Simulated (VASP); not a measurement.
Pb2IO2, 5 atoms in the cell. Symmetry: I4/mmm, No. 139, tetragonal system. The conventional cell has a = 4.082 Å, b = 4.082 Å, c = 13.893 Å, α = 90.00°, β = 90.00°, γ = 90.00°. Pb (site symmetry 4mm) is surrounded by 4 O at 2.37 Å. Around I (site symmetry 4/mmm) lie 8 Pb at 3.67 Å and 8 O at 4.03 Å and 4 I at 4.08 Å. O (site symmetry -4m2) is surrounded by 4 Pb at 2.37 Å. The cell comes from a database or a generator and needn't be the stable form of this composition.

```yaml
Program: VASP 6.6.1
Task: single point
Functional: PBE
Potentials_or_basis: VASP PAW PBE potentials, release 64 (Pb_d, I, O)
Cutoff: 520 eV
k_mesh: 2 × 5 × 1
Occupations: gaussian, width 0.1 eV
Spin: no spin polarisation
Dipole_correction: no
Further_INCAR_settings: ALGO = Normal; EDIFF = 1e-06; NBANDS = 32; ISYM = 0
```

Potentials or basis: VASP PAW PBE potentials, release 64 (Pb_d, I, O).

Launch:

```console
$ cat potpaw_PBE.64/Pb_d/POTCAR potpaw_PBE.64/I/POTCAR potpaw_PBE.64/O/POTCAR > POTCAR
$ mpirun -np 1 vasp_std > vasp.out
```

Hardware: 1 thread of Intel(R) Xeon(R) Platinum 8488C (Sapphire Rapids), with other jobs on the host.

Estimate the wall time of this run.

Wall time 2 min on 1 thread of Intel(R) Xeon(R) Platinum 8488C (Sapphire Rapids), with other jobs on the host, peak memory 0.41 GiB. Counts: scf iterations 18, k points 6.
